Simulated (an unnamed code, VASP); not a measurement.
# GaAs: VASP beside the unnamed code, part 2 of 2

Aim: how closely do two programs agree when they are given the same cell, functional and k mesh? The cell is taken from a series of runs on this material, whose earlier steps may have relaxed, scaled, displaced or heated it; both programs get it as it stands.

VASP 6.6.1 and the unnamed code.

So far: The structure; VASP: zone-centre phonons, PBE.

## Step 3: unnamed code: zone-centre phonons, PBE

Level of this step: the unnamed code beside VASP: Kohn-Sham DFT, plane waves, PBE (unnamed code).

The unnamed code runs on its PAW soft_1 files.

The same cell, functional, mesh and smearing now go to the unnamed code, which takes its cutoff from its data sets.

Contents of input.yaml:

```yaml
crystal:
  lattice:
    - [-0.0587726002, 2.8168018934, 2.9195651915]
    - [2.8168018934, -0.0587726002, 2.9195651915]
    - [2.7580292932, 2.7580292932, 0.0]
  atoms:
    - { symbol: Ga, position: [0.0027415011, 0.0027415011, -0.0027415011] }
    - { symbol: As, position: [0.7472584989, 0.7472584989, 0.7527415011] }
kpoints:
  mp_grid: { grid: [12, 12, 12] }
hamiltonian:
  xc: pbe
  pseudopotentials: { kind: paw, paw: { folder: soft_1 } }
scf:
  occupations: { method: gaussian, width: 0.02 }
output:
  eigenvalues: true
phonons:
  method: dfpt
```

The run is started by

```sh
$ dft run input.yaml --threads 4 --pin off --max-ram 10240MiB --backend cpu --events-out ev --progress --plain --runs-dir out
```

Numbers of over 12 decimals in the logs are rounded to 6 here.

Output:

```text
zone centre: on kpoints.mp_grid the ground state, and the responses unless they are solved on pairs of k-points, stand on 476 of the mesh's 1728 k-points, reduced under 2 symmetry operations, with k and −k counted as one. Each operation leaves every solved displacement unchanged or reverses it
Engine: dft, aarch64-unknown-linux-gnu
Pseudopotentials: kind: paw
Pseudopotential: Ga, paw, valence charge 13, recommended cutoff 420 eV (normal), soft_1/Ga.paw
Pseudopotential: As, paw, valence charge 15, recommended cutoff 420 eV (normal), soft_1/As.paw
Functional definition: PBE
  parameter kappa = 0.804
  parameter beta = 0.066725
  exchange = pbe_x(kappa = kappa, mu = beta*pi^2/3)
  correlation = pbe_c(beta = beta)
Crystal: 2 atoms, lattice volume = 46.310 Å³
Basis set: ecut = 420 eV, 905 PW (Γ), exchange–correlation on 60×60×60 points (8 copies of the dense FFT grid, shifted against one another)
Bands: 18, of which v1, the nominal top of the filled ones, is band 14 counted from 1 (13 counted from 0)
Symmetry: 4 space group operations
k-points: 476 of 1728 (irreducible under 2 space group operations, time reversal used)
Non-local potential: Ga, projectors of the file, l = 0: 2, l = 1: 2, l = 2: 3, l = 3: 1
Non-local potential: As, projectors of the file, l = 0: 2, l = 1: 2, l = 2: 3, l = 3: 1
PAW form: soft (Blöchl's): semilocal exchange-correlation on the pseudo side does not see the compensation charge
PAW one-centre angular grid: Ga, 590 points (default); XC on 64 Gauss nodes
PAW one-centre angular grid: As, 590 points (default); XC on 64 Gauss nodes
Initial density: superposition of atomic densities (chi_scale 0.1, normalization cell, long waves kept (reshape's long-wave potential 0.00 eV rms))
Initial wavefunctions: pseudopotential atomic-orbital guess
Functional: x = pbe(κ = 0.804, μ = 0.219515), c = pbe(β = 0.066725)
SCF iter   1: F=—  HF=-8639.931280 eV  |F-HF|=—  |Δ(HF+E_count)|=         —  Δρ=4.28e-2  dr2=4.72e-1  ethr=3.10e-3  ⟨swp⟩=6.0  Hψ=40947  notcnv=0
preconditioner: auto → none  [insulator: Δε(μ)=0.077 eV  Ē_g=15.607 eV  σ=0.020 eV  W_gap=0.99  n_scr=14 (ndim 8)  ℏωp=23.2 eV  f_vac=0.002  D(μ)=0.00/eV (n_scr^D=0)  ε∞_Penn≈3.2]
SCF iter   2: F=—  HF=-8639.859781 eV  |F-HF|=—  |Δ(HF+E_count)|=   7.15e-2  Δρ=1.83e-2  dr2=8.66e-2  ethr=1.69e-3  ⟨swp⟩=2.0  Hψ=14279  notcnv=0
SCF iter   3: F=—  HF=-8639.854258 eV  |F-HF|=—  |Δ(HF+E_count)|=   5.52e-3  Δρ=5.98e-3  dr2=1.00e-2  ethr=3.09e-4  ⟨swp⟩=2.0  Hψ=14761  notcnv=0
SCF iter   4: F=—  HF=-8639.846180 eV  |F-HF|=—  |Δ(HF+E_count)|=   8.08e-3  Δρ=8.69e-4  dr2=1.27e-4  ethr=3.58e-5  ⟨swp⟩=2.9  Hψ=15434  notcnv=0
SCF iter   5: F=—  HF=-8639.846266 eV  |F-HF|=—  |Δ(HF+E_count)|=   8.53e-5  Δρ=2.42e-4  dr2=1.74e-5  ethr=4.54e-7  ⟨swp⟩=2.0  Hψ=15233  notcnv=0
SCF iter   6: F=—  HF=-8639.846271 eV  |F-HF|=—  |Δ(HF+E_count)|=   5.73e-6  Δρ=6.35e-5  dr2=1.24e-6  ethr=6.21e-8  ⟨swp⟩=2.0  Hψ=15232  notcnv=0
SCF iter   7: F=—  HF=-8639.846272 eV  |F-HF|=—  |Δ(HF+E_count)|=   7.45e-7  Δρ=1.13e-5  dr2=4.20e-8  ethr=4.45e-9  ⟨swp⟩=2.0  Hψ=15232  notcnv=0
SCF iter   8: F=—  HF=-8639.846272 eV  |F-HF|=—  |Δ(HF+E_count)|=   6.98e-8  Δρ=1.92e-6  dr2=1.32e-9  ethr=1.50e-10  ⟨swp⟩=2.0  Hψ=15233  notcnv=0
SCF iter   9: F=—  HF=-8639.846272 eV  |F-HF|=—  |Δ(HF+E_count)|=   1.97e-9  Δρ=5.56e-7  dr2=1.24e-10  ethr=4.71e-12  ⟨swp⟩=2.0  Hψ=15233  notcnv=0
SCF iter  10: F=-8639.846272 eV  HF=-8639.846272 eV  |F-HF|=1.82e-12  |Δ(HF+E_count)|=  4.17e-10  Δρ=9.14e-8  dr2=5.82e-12  ethr=1.00e-12  ⟨swp⟩=4.0  Hψ=40932  notcnv=0
SCF 1 converged in 10 iterations: F = -8639.846272 eV  dr2 = 5.82e-12
  greatest PAW one-centre occupation: 0.999 electrons in one spin orbital (limit 2), on the As atom at site 1 (counted from 0), in its partial waves of l = 2
DFPT response loops at Γ: preconditioner auto → Kerker (q_TF=auto, 2.509 Å⁻¹) (partly filled bands, converged f_vac=0.086); β = 1.00, the filter's whole step (`scf.mixing.beta` (0.50) is not read by the response loops under this deck's `scf.mixing.preconditioner`; to damp them name `kerker` or `kerker_dos`, under which they read `scf.mixing.beta`, and type it under 1.00, their step now; both keys bind the ground state too); Broyden in place of MSR1
SCF converged after 10 iterations
Free energy (F): -8639.846272 eV
Harris-Foulkes:  -8639.846272 eV  (|F-HF|=1.82e-12)
Internal energy: -8639.846270 eV  (E = F + TS)
E sigma→0 (E₀):  -8639.846271 eV
Entropy (-TS):   -0.000003 eV (-0.001 meV/atom)
Fermi energy:    7.873217 eV
--- Per-component energies (eV) ---
  E_band       = -327.012124
  E_kinetic    = 209.242530
  E_local      = -3692.786057  (includes V_loc(G=0)·N_el)
  E_nonlocal   = -486.395007
  E_hartree    = 2145.727999
  E_xc         = -133.660582
  E_vxc        = -129.629327  (∫ρ·V_xc dr)
  E_paw        = -4004.725065  (= ΣΔE_a)
  E_vpaw       = -518.900036  (= ΣTr[D̂ρ^β])
  E_aug_tail   = -0.000209  (compensation charges beyond the density's cutoff)
  E_ewald      = -2677.249879
  E_smearing   = -0.000003  (= −TS)
  E_closure    = 0.000000  (closes the sum)
  Σ components = -8639.846272   (vs F -8639.846272, Δ=0.00e0)
--- Band table (eV; the first three rows and the last of 476) ---
  k-point 0: bands = [... 10 lower, -4.9491, 7.4290, 7.5069, 7.8480, 7.8985, 11.0894, 11.4525, 11.5460]
  k-point 1: bands = [... 10 lower, -4.8671, 6.4309, 7.4037, 7.4748, 8.7552, 11.2653, 11.5252, 11.7540]
  k-point 2: bands = [... 10 lower, -4.6280, 5.0049, 7.1624, 7.1681, 9.0051, 11.6761, 11.8068, 12.4756]
  k-point 475: bands = [... 10 lower, -2.6479, 0.7689, 4.9370, 5.4248, 9.0339, 9.7432, 17.4905, 17.6457]
--- Phonons (Γ-DFPT): 4 representative perturbations + reference, on 476 of 1728 k-points (Σ response iterations 12) ---
  k mesh reduced under 2 symmetry operations, with k and −k counted as one. Each operation leaves every solved displacement unchanged or reverses it
  ASR residual: 2.627e-5 → 0.000e0 eV/Å²; symmetrization residual: 2.426e-6 eV/Å²
  ASR residual per site (eV/Å²): 2.29e-5 2.63e-5
  Γ frequencies (cm⁻¹): 0.00 0.00 0.00 252.90 259.02 262.39
  non-analytic LO–TO correction: not included (Born effective charges unavailable; polar crystals: no LO–TO splitting at Γ)
```

Wall time 48 s (4 threads of Arm Neoverse V2, shared host); peak memory 1.4 GiB.

## Step 4: Side by side

Known differences besides the potentials themselves: the data sets hold 28 valence electrons in the unnamed code (on its PAW soft_1 files) and 18 in VASP; the cutoff is 420 eV in the unnamed code and 500 eV in VASP. Total energies have different zeros and are not compared.

The two programs side by side:

| quantity | unnamed code | VASP | difference |
| --- | --- | --- | --- |
| optical mode 1 (cm⁻¹) | 252.9 | 254.0 | -0.42 % |
| optical mode 2 (cm⁻¹) | 259.0 | 259.7 | -0.26 % |
| optical mode 3 (cm⁻¹) | 262.4 | 263.2 | -0.31 % |

Modes are paired by rising frequency, not by their patterns, so a pair may set unlike modes beside each other; they are those without the splitting of longitudinal modes.

## Step 5: Results

```json
{"r.m.s. difference of the optical zone-centre modes, each program's sorted by frequency (zone-centre phonons, PBE)": "0.86 cm⁻¹"}
```

What this shows: The r.m.s. difference of the optical zone-centre modes, each program's sorted by frequency is 0.86 cm⁻¹ (zone-centre phonons, PBE). The data sets hold unlike numbers of valence electrons (28 in the unnamed code and 18 in VASP), so part of the differences may come from the potentials. Such differences can come from data sets, numerical settings and the points named under the comparisons, not from the functional's error against experiment.

[Lines on the potential files, build, host, timing and source positions are cut from VASP's logs without a mark.]

[Logs are printed without paths, hosts, clocks, repeated set-up lines and the standing remarks that a program may print on its own settings, such as how far it seeks lower states.]

[Hosts, paths, dates, database ids (printed as entryN), source tags and the programs' standing remarks are cut or masked in the printed files.]

[VASP runs that did not converge can be left out without a line of their own.]
